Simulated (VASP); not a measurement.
# YTl (Pm-3m) in VASP: further runs

Runs on YTl. Level: PBEsol. Tasks: single point.

All numbers are computed with VASP 6.6.1; they aren't measurements. Logs are shortened: lines on timing, memory, paths and dates and some standing lists are left out, and cuts for length are marked.

## (1) The cell of the first run

The structure is cubic, space group Pm-3m (No. 221). The conventional cell has a = 2.895 Å, b = 2.895 Å, c = 2.895 Å, α = 90.00°, β = 90.00°, γ = 90.00°. Within 3.3 Å of Y (site symmetry m-3m) lie 8 Tl at 2.51 Å and 6 Y at 2.89 Å. Tl (site symmetry m-3m) has 8 Y at 2.51 Å and 6 Tl at 2.89 Å within 3.3 Å.

## (2) Single point, PBEsol

INCAR

```
  PREC = Accurate
  ENCUT = 520
  EDIFF = 1E-7
  ISMEAR = -1
  SIGMA = 0.05
  LREAL = F
  LASPH = T
  NELM = 60
  ALGO = Normal
  ISIF = 2
  LWAVE = F
  LCHARG = F
  GGA = PS
  NBANDS = 19
```

KPOINTS

```
Automatic mesh
0
Gamma
  10 10 10
```

POSCAR

```
YTl
1.0
    2.8948129104      0.0000000000      0.0000000000
    0.0000000000      2.8948129104      0.0000000000
    0.0000000000      0.0000000000      2.8948129104
Y Tl
1 1
Direct
    0.5000000000      0.5000000000      0.5000000000
    0.0000000000      0.0000000000      0.0000000000
```

Potentials or basis: VASP PAW PBE potentials, release 64 (Y_sv, Tl_d).

Launch:

```bash
cat potpaw_PBE.64/Y_sv/POTCAR potpaw_PBE.64/Tl_d/POTCAR > POTCAR
mpirun -np 1 vasp_std > vasp.out
```

OUTCAR:

```text
PREC = Accurate
   ENCUT = 520
   EDIFF = 1E-7
   ISMEAR = -1
   LREAL = F
   LASPH = T
   NELM = 60
   ISIF = 2
   GGA = PS

 ion  position               nearest neighbor table
   1  0.500  0.500  0.500-   2 2.51   2 2.51   2 2.51   2 2.51   2 2.51   2 2.51   2 2.51   2 2.51

   2  0.000  0.000  0.000-   1 2.51   1 2.51   1 2.51   1 2.51   1 2.51   1 2.51   1 2.51   1 2.51

  LATTYP: Found a simple cubic cell.
 ALAT       =     2.8948129104

  Lattice vectors:

 A1 = (   2.8948129104,   0.0000000000,   0.0000000000)
 A2 = (   0.0000000000,   2.8948129104,   0.0000000000)
 A3 = (   0.0000000000,   0.0000000000,   2.8948129104)

Analysis of symmetry for initial positions (statically):
=====================================================================
 Subroutine PRICEL returns:
 Original cell was already a primitive cell.

 Routine SETGRP: Setting up the symmetry group for a
 simple cubic supercell.

 Subroutine GETGRP returns: Found 48 space group operations
 (whereof 48 operations were pure point group operations)
 out of a pool of 48 trial point group operations.

The static configuration has the point symmetry O_h .

Analysis of symmetry for dynamics (positions and initial velocities):
=====================================================================
 Subroutine PRICEL returns:
 Original cell was already a primitive cell.

 Routine SETGRP: Setting up the symmetry group for a
 simple cubic supercell.

 Subroutine GETGRP returns: Found 48 space group operations
 (whereof 48 operations were pure point group operations)
 out of a pool of 48 trial point group operations.

The dynamic configuration has the point symmetry O_h .

 Subroutine INISYM returns: Found 48 space group operations
 (whereof 48 operations are pure point group operations),
 and found     1 'primitive' translations

----------------------------------------------------------------------------------------

                                     Primitive cell

  volume of cell :      24.2584

  direct lattice vectors                    reciprocal lattice vectors
     2.894812910  0.000000000  0.000000000     0.345445468  0.000000000  0.000000000
     0.000000000  2.894812910  0.000000000     0.000000000  0.345445468  0.000000000
     0.000000000  0.000000000  2.894812910     0.000000000  0.000000000  0.345445468

  length of vectors
     2.894812910  2.894812910  2.894812910     0.345445468  0.345445468  0.345445468

[... 71 lines left out ...]
   PREC   = accura    normal or accurate (medium, high low for compatibility)
   ISTART =      0    job   : 0-new  1-cont  2-samecut
   ICHARG =      2    charge: 1-file 2-atom 10-const
   ISPIN  =      1    spin polarized calculation?
   LNONCOLLINEAR =      F non collinear calculations
   LSORBIT =      F    spin-orbit coupling
   LASPH  =      T    aspherical Exc in radial PAW
   ENCUT  =  520.0 eV  38.22 Ry    6.18 a.u.   5.38  5.38  5.38*2*pi/ulx,y,z
   NELM   =     60;   NELMIN=  2; NELMDL= -5     # of ELM steps
   EDIFF  = 0.1E-06   stopping-criterion for ELM
   LREAL  =      F    real-space projection
   EDIFFG = 0.1E-05   stopping-criterion for IOM
   NSW    =      0    number of steps for IOM
   IBRION =     -1    ionic relax: 0-MD 1-quasi-New 2-CG
   NFREE  =      0    steps in history (QN), initial steepest desc. (CG)
   ISIF   =      2    stress and relaxation
   ISYM   =      2    0-nonsym 1-usesym 2-fastsym
   POTIM  = 0.5000    time-step for ionic-motion
   TEBEG  =    0.0;   TEEND  =   0.0 temperature during run
   PSTRESS=    0.0 pullay stress
   NELECT =      24.0000    total number of electrons
   NUPDOWN=      -1.0000    fix difference up-down
   EMIN   =  10.00;   EMAX   =-10.00  energy-range for DOS
   EFERMI =   0.00;   METHOD = LEGACY
   ISMEAR =    -1;   SIGMA  =   0.05  broadening in eV -4-tet -1-fermi 0-gaus
   EFERMI_NEDOS =   21; number of points for ismear=-14 and -15
   IALGO  =     38    algorithm
   IMIX   =      4    mixing-type and parameters
     AMIX     =   0.40;   BMIX     =  1.00
     AMIX_MAG =   1.60;   BMIX_MAG =  1.00
  volume/ion in A,a.u.               =      12.13        81.85
  Fermi-wavevector in a.u.,A,eV,Ry     =   1.631266  3.082645 36.205488  2.661028
  Thomas-Fermi vector in A             =   2.723430
   LORBIT       =      0    0 simple, 1 ext, 2 COOP (PROOUT), +10 PAW based schemes
   GGA     = PS    functional components
   LHFCALC =     F    Hartree Fock is set to
   AEXX    =    0.0000 exact exchange contribution
   IVDW    =     0    specifies the selected vdW correction
   LEPSILON=     F    determine dielectric tensor
   LRPA    =     F    only Hartree local field effects (RPA)
 non-spin polarized calculation
  energy-cutoff  :      520.00
  volume of cell :       24.26
 maximum number of plane-waves:       672
 NGX is ok and might be reduce to    24
   NGX = 11   NGY = 11   NGZ = 11

 number of electron      24.0000002 magnetization

 Free energy of the ion-electron system (eV)
  ---------------------------------------------------
  ext. energy  EPLUGINS =         0.00000000
  ---------------------------------------------------
  free energy    TOTEN  =         1.20790175 eV

  energy without entropy =        1.21358936  energy(sigma->0) =        1.21074555

 E-fermi :  15.3080     XC(G=0): -14.8534

 val. band max:       15.2223820188   @ k =   0.5000   0.0000   0.0000
 cond. band min:      15.3122327079   @ k =   0.5000   0.4000   0.4000
 fundamental gap:      0.0898506891
 Fermi energy:        15.3079506645

 k-point     1 :       0.0000    0.0000    0.0000
  band No.  band energies     occupation
      1     -26.6904      2.00000
      2      -6.1237      2.00000
      3      -6.1237      2.00000
      4      -6.1237      2.00000
      5      -0.5645      2.00000
      6      -0.5645      2.00000
[... 505 lines left out ...]
      6       1.0996      2.00000
[... 11 lines left out ...]
     18      27.6911      0.00000
     19      30.1417      0.00000

 [... further k-points ...]
[... 5 lines left out ...]
  --------------------------------------------------------------------------------------
  -------------------------------------------------------------------------------------
  Total       39.3322715     39.3322715     39.3322715      0.0000000      0.0000000     -0.0000000
  in kB     2597.7545174   2597.7545174   2597.7545174      0.0000000      0.0000000     -0.0000000
  external PRESSURE =    2597.7545174 kB  Pullay stress =       0.0000000 kB

 VOLUME and BASIS-vectors are now :
 -----------------------------------------------------------------------------
  energy-cutoff  :      520.00
  volume of cell :       24.26
      direct lattice vectors                 reciprocal lattice vectors
     2.894812910  0.000000000  0.000000000     0.345445468  0.000000000  0.000000000
     0.000000000  2.894812910  0.000000000     0.000000000  0.345445468  0.000000000
     0.000000000  0.000000000  2.894812910     0.000000000  0.000000000  0.345445468

 POSITION                                       TOTAL-FORCE (eV/Angst)
 -----------------------------------------------------------------------------------
      1.44741      1.44741      1.44741         0.000000      0.000000      0.000000
      0.00000      0.00000      0.00000         0.000000      0.000000      0.000000
 -----------------------------------------------------------------------------------
    total drift:                                0.000000      0.000000     -0.000000

  FREE ENERGIE OF THE ION-ELECTRON SYSTEM (eV)
  ---------------------------------------------------
  free  energy   TOTEN  =         1.2079017450 eV

  energy  without entropy=        1.2135893617  energy(sigma->0) =        1.21074555
```

stdout:

```text
POSCAR found type information on POSCAR Y Tl
 POSCAR found :  2 types and       2 ions
 scaLAPACK will be used
 -----------------------------------------------------------------------------
|                                                                             |
|                                                                             |
|     You enforced a specific xc type in the INCAR file but a different       |
|     I HOPE YOU KNOW WHAT YOU ARE DOING!                                     |
|                                                                             |
 -----------------------------------------------------------------------------

 LDA part: xc-table for (Slater+PW92), standard interpolation
 POSCAR, INCAR and KPOINTS ok, starting setup
 FFT: planning ... GRIDC
 FFT: planning ... GRID_SOFT
 FFT: planning ... GRID
 WAVECAR not read
 entering main loop
```

It took 25 s on 1 thread of AMD EPYC 7R13 (Zen 3), shared host; peak memory 0.14 GiB.

What came out:

| Property | Result |
| --- | --- |
| Free energy | 1.2079 eV |
| Pressure | 259.8 GPa |
| Band gap on the k mesh | zero (bands 12 and 13 overlap by 2.91 eV) |

Levels at points of the mesh, in eV from the Fermi level:
```
           k point  band 9  band 10  band 11  band 12  band 13  band 14  band 15  band 16
(0.00, 0.00, 0.00)  -13.72   -12.92    -0.63    -0.63     7.38     7.38     7.38     7.58
(0.50, 0.00, 0.00)  -13.14    -6.17    -5.85    -2.55    -0.09    -0.09     5.74     9.81
(0.50, 0.50, 0.00)  -12.56    -8.22     0.11     0.11     0.86     5.26     5.26     9.66
(0.50, 0.50, 0.50)  -12.51    -6.16    -6.16    -6.16    -2.39    10.22    10.22    12.09
```

Caveat: the cell stands under pressure; the PAW data sets were made with another functional, which shifts forces and pressure a little; spin-orbit coupling is left out, which moves the levels of the heavy elements.

## (3) Single point, PBEsol (12.13 Å³/atom)

INCAR

```
SYSTEM = YTl
PREC = Accurate
ENCUT = 520
EDIFF = 1E-7
ISMEAR = -1
SIGMA = 0.05
LREAL = .FALSE.
LASPH = .TRUE.
NELM = 60
ALGO = Normal
ISIF = 2
LWAVE = .FALSE.
LCHARG = .FALSE.
GGA = PS
NBANDS = 19
```

KPOINTS

```
Automatic mesh
0
G
  10 10 10
  0 0 0
```

POSCAR is that of step 2.

Potentials or basis: VASP PAW PBE potentials, release 64 (Y_sv, Tl_d).

Launch:

```bash
cat potpaw_PBE.64/Y_sv/POTCAR potpaw_PBE.64/Tl_d/POTCAR > POTCAR
mpirun -np 1 vasp_std > vasp.out
```

Run time: 24 s. Hardware: 1 thread of AMD EPYC 7R13 (Zen 3), shared host; peak memory 0.14 GiB.

It converged, with:

| Quantity | Value |
| --- | --- |
| Free energy | 1.2079 eV |
| Pressure | 259.8 GPa |
| Band gap on the k mesh | zero (bands 12 and 13 overlap by 2.91 eV) |

Levels at points of the mesh, in eV from the Fermi level:
| k point | band 10 | band 11 | band 12 | band 13 | band 14 | band 15 |
| --- | --- | --- | --- | --- | --- | --- |
| (0.00, 0.00, 0.00) | -12.92 | -0.63 | -0.63 | 7.38 | 7.38 | 7.38 |
| (0.50, 0.00, 0.00) | -6.17 | -5.85 | -2.55 | -0.09 | -0.09 | 5.74 |
| (0.50, 0.50, 0.00) | -8.22 | 0.11 | 0.11 | 0.86 | 5.26 | 5.26 |
| (0.50, 0.50, 0.50) | -6.16 | -6.16 | -6.16 | -2.39 | 10.22 | 10.22 |

Caveat: the cell stands under pressure; the PAW data sets were made with another functional, which shifts forces and pressure a little; spin-orbit coupling is left out, which moves the levels of the heavy elements.

## (4) Single point, PBEsol

This run uses another cell than the first one, of 13.48 Å³/atom.

INCAR

```
SYSTEM = YTl
  ALGO = Normal
  EDIFF = 1E-6
  ENCUT = 520
  GGA = PS
  ISIF = 2
  ISMEAR = -1
  LASPH = .TRUE.
  LCHARG = .FALSE.
  LREAL = .FALSE.
  LWAVE = .FALSE.
  NBANDS = 19
  NELM = 60
  PREC = Accurate
  SIGMA = 0.05
```

KPOINTS

```
k-points
0
G
  10 10 10
  0 0 0
```

POSCAR

```
YTl
1.0
    2.9982855912      0.0000000000      0.0000000000
    0.0000000000      2.9982855912      0.0000000000
    0.0000000000      0.0000000000      2.9982855912
Y Tl
1 1
Direct
    0.5000000000      0.5000000000      0.5000000000
    0.0000000000      0.0000000000      0.0000000000
```

Launch:

```bash
cat potpaw_PBE.64/Y_sv/POTCAR potpaw_PBE.64/Tl_d/POTCAR > POTCAR
mpirun -np 1 vasp_std > vasp.out
```

Run time: 22 s. Hardware: 1 thread of AMD EPYC 7R13 (Zen 3), shared host; peak memory 0.14 GiB.

The run converged. Its results:

- Free energy: -2.4495 eV
- Pressure: 180.9 GPa
- Band gap on the k mesh: zero (bands 12 and 13 overlap by 3.14 eV)

Levels at points of the mesh, in eV from the Fermi level:
| k point | band 10 | band 11 | band 12 | band 13 | band 14 | band 15 |
| --- | --- | --- | --- | --- | --- | --- |
| (0.00, 0.00, 0.00) | -12.38 | -0.42 | -0.42 | 6.75 | 6.75 | 6.75 |
| (0.50, 0.00, 0.00) | -6.28 | -5.85 | -1.80 | 0.24 | 0.24 | 5.64 |
| (0.50, 0.50, 0.00) | -7.88 | -0.26 | -0.26 | 0.85 | 4.86 | 4.86 |
| (0.50, 0.50, 0.50) | -5.39 | -5.39 | -5.39 | -2.70 | 9.47 | 9.47 |

Caveat: the cell stands under pressure; the PAW data sets were made with another functional, which shifts forces and pressure a little; spin-orbit coupling is left out, which moves the levels of the heavy elements.

## (5) Single point, PBEsol (13.48 Å³/atom)

This run uses another cell than the first one, of 13.48 Å³/atom.

INCAR

```
  PREC = Accurate
  ENCUT = 520
  EDIFF = 1E-6
  ISMEAR = -1
  SIGMA = 0.05
  LREAL = F
  LASPH = T
  NELM = 80
  ALGO = Normal
  ISIF = 2
  LWAVE = F
  LCHARG = T
  GGA = PS
  LELF = T
  LVHAR = T
  NBANDS = 19
```

KPOINTS

```
regular mesh
0
Gamma
  10 10 10
```

POSCAR is that of step 4.

Launch:

```bash
cat potpaw_PBE.64/Y_sv/POTCAR potpaw_PBE.64/Tl_d/POTCAR > POTCAR
mpirun -np 1 vasp_std > vasp.out
```

Run time: 25 s. Hardware: 1 thread of AMD EPYC 7R13 (Zen 3), shared host; peak memory 0.14 GiB.

The run converged. Its results:

* Free energy: -2.4495 eV
* Pressure: 180.9 GPa
* Band gap on the k mesh: zero (bands 12 and 13 overlap by 3.14 eV)

Levels at points of the mesh, in eV from the Fermi level:
| k point | band 8 | band 9 | band 10 | band 11 | band 12 | band 13 | band 14 | band 15 | band 16 | band 17 |
| --- | --- | --- | --- | --- | --- | --- | --- | --- | --- | --- |
| (0.00, 0.00, 0.00) | -13.12 | -13.12 | -12.38 | -0.42 | -0.42 | 6.75 | 6.75 | 6.75 | 6.89 | 6.89 |
| (0.50, 0.00, 0.00) | -12.82 | -12.82 | -6.28 | -5.85 | -1.80 | 0.24 | 0.24 | 5.64 | 9.06 | 11.54 |
| (0.50, 0.50, 0.00) | -13.79 | -12.17 | -7.88 | -0.26 | -0.26 | 0.85 | 4.86 | 4.86 | 9.02 | 10.26 |
| (0.50, 0.50, 0.50) | -12.13 | -12.13 | -5.39 | -5.39 | -5.39 | -2.70 | 9.47 | 9.47 | 10.71 | 10.71 |

Caveat: the cell stands under pressure; the PAW data sets were made with another functional, which shifts forces and pressure a little; spin-orbit coupling is left out, which moves the levels of the heavy elements.

## (6) Single point, PBEsol

This run uses another cell than the first one, of 20.22 Å³/atom.

INCAR

```
ALGO = Normal ; EDIFF = 1E-6
ENCUT = 520 ; GGA = PS
ISIF = 2 ; ISMEAR = -1
LASPH = True ; LCHARG = False
LREAL = False ; LWAVE = False
NBANDS = 19 ; NELM = 80
PREC = Accurate ; SIGMA = 0.05
```

KPOINTS

```
k-points
0
Gamma
  10 10 10
```

POSCAR

```
YTl
1.0
    3.4321802195      0.0000000000      0.0000000000
    0.0000000000      3.4321802195      0.0000000000
    0.0000000000      0.0000000000      3.4321802195
Y Tl
1 1
Direct
    0.5000000000      0.5000000000      0.5000000000
    0.0000000000      0.0000000000      0.0000000000
```

Potentials or basis: VASP PAW PBE potentials, release 64 (Y_sv, Tl_d).

Launch:

```bash
cat potpaw_PBE.64/Y_sv/POTCAR potpaw_PBE.64/Tl_d/POTCAR > POTCAR
mpirun -np 1 vasp_std > vasp.out
```

Run time: 40 s. Hardware: 1 thread of AMD EPYC 7R13 (Zen 3), shared host; peak memory 0.16 GiB.

Results (log left out):

| Property | Result |
| --- | --- |
| Free energy | -9.5543 eV |
| Pressure | 28.5 GPa |
| Band gap on the k mesh | zero (bands 12 and 13 overlap by 3.45 eV) |

Levels at points of the mesh, in eV from the Fermi level:
```csv
k point,band 10,band 11,band 12,band 13,band 14,band 15
"(0.00, 0.00, 0.00)",-10.32,-0.14,-0.14,4.19,4.19,4.19
"(0.50, 0.00, 0.00)",-7.04,-4.81,-0.30,0.67,0.67,4.45
"(0.50, 0.50, 0.00)",-6.91,-1.29,-1.29,0.31,3.29,3.29
"(0.50, 0.50, 0.50)",-3.82,-3.38,-3.38,-3.38,6.25,6.25
```

Caveat: the cell stands under pressure; the PAW data sets were made with another functional, which shifts forces and pressure a little; spin-orbit coupling is left out, which moves the levels of the heavy elements.

## (7) The runs side by side

```tsv
cell	gap on the mesh (eV)	pressure (GPa)
a = 2.895 Å, 2 atoms	none	259.8
a = 2.998 Å, 2 atoms	none	180.9
a = 3.432 Å, 2 atoms	none	28.5
```

Alike in all rows: task single point; level PBEsol; potentials or basis VASP PAW PBE potentials, release 64 (Y_sv, Tl_d); no spin polarisation; k mesh 10 × 10 × 10; cutoff (eV) 520; smearing fermi-dirac 0.05 eV.

Caveats: the cell stands under pressure; the PAW data sets were made with another functional, which shifts forces and pressure a little; spin-orbit coupling is left out, which moves the levels of the heavy elements.

Absolute energies hang on the potentials; compare differences alone.

The gap in the log of VASP goes by the Fermi energy; the results here count the filled bands.